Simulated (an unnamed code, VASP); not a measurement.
## Two plane-wave programs on Si

File INCAR:

```
SYSTEM = Si
ALGO     = Normal         ! electronic algorithm
EDIFF    = 1E-6           ! SCF threshold, eV
ENCUT    = 520            ! plane-wave cutoff, eV
ISIF     = 2              ! what is computed and relaxed
ISMEAR   = 0              ! smearing method
LASPH    = .TRUE.         ! aspherical terms in the spheres
LCHARG   = .TRUE.         ! write CHGCAR
LELF     = .TRUE.         ! ELF
LREAL    = .FALSE.        ! projectors in reciprocal space
LVHAR    = .TRUE.       
LWAVE    = .FALSE.        ! write WAVECAR
NBANDS   = 16             ! bands
NELM     = 100            ! most SCF steps
PREC     = Accurate       ! precision mode
SIGMA    = 0.03           ! smearing width, eV
```

Contents of KPOINTS:

```
k-points
0
G
  12 12 6
  0 0 0
```

File POSCAR:

```
Si
1.0
    3.8313174605      0.0000000000      0.0000000000
   -1.9156587303      3.3180182508      0.0000000000
    0.0000000000      0.0000000000      6.3326220002
Si
4
Direct
    0.2429179175      0.4858358349     -0.0317379837
    0.6666666667      0.3333333333      0.5630095000
    0.3333333333      0.6666666667      0.4369905000
    0.6666666667      0.3333333333      0.9369905000
```

Input for the unnamed code:

```yaml
crystal:
  lattice:
    - [3.8313174605, 0.0, 0.0]
    - [-1.9156587303, 3.3180182508, 0.0]
    - [0.0, 0.0, 6.3326220002]
  atoms:
    - { symbol: Si, position: [0.2429179175, 0.4858358349, -0.0317379837] }
    - { symbol: Si, position: [0.6666666667, 0.3333333333, 0.5630095] }
    - { symbol: Si, position: [0.3333333333, 0.6666666667, 0.4369905] }
    - { symbol: Si, position: [0.6666666667, 0.3333333333, 0.9369905] }
basis:
  ecutwfc: 420
kpoints:
  mp_grid: { grid: [12, 12, 6] }
hamiltonian:
  xc: lda
scf:
  occupations: { method: gaussian, width: 0.03 }
output:
  forces: true
  stress: true
  eigenvalues: true
```

Alike in both runs: task single point; functional LDA; k mesh 12 × 12 × 6; occupations gaussian, width 0.03 eV; no spin polarisation.

|  | VASP | unnamed code |
| --- | --- | --- |
| version | VASP 6.6.1 | unnamed code |
| potentials or method | VASP PAW LDA potentials, release 64 (Si), cutoff 520 eV | scalar-relativistic, plane waves, PAW |
| valence electrons in the cell | 16 | 16 |

VASP gave:

| Item | Value |
| --- | --- |
| gap on the k mesh at the Fermi level (eV) | none |
| pressure (GPa) | 8.2 |
| traceless stress, the component that is largest in VASP (GPa) | 27.03 |
| rms of the force components (eV/Å) | 2.034 |

Q: Which values does the unnamed code return?

A: gap on the k mesh at the Fermi level (eV): none; pressure (GPa): 8.3; traceless stress, the component that is largest in VASP (GPa): 27.09; rms of the force components (eV/Å): 2.035.

LDA's correlation is that of Perdew and Zunger in VASP and of Perdew and Wang (1992) in the unnamed code. Atom by atom the forces differ by 0.003 eV/Å (rms over components). A gap of «none» marks a metal or a gap that the smearing closes.

How long it took:

- unnamed code: 18 s of wall time on 1 thread of an Intel Xeon Platinum 8488C (Sapphire Rapids), started by `dft run input.yaml --threads 1 --pin off --max-ram 2560MiB --backend cpu --events-out ev --progress --plain --runs-dir out`.

Each run was timed once on a shared host, so it is rough. A time includes anything else that the run computed. The unnamed code was a development build. These times show the scale of the cost.
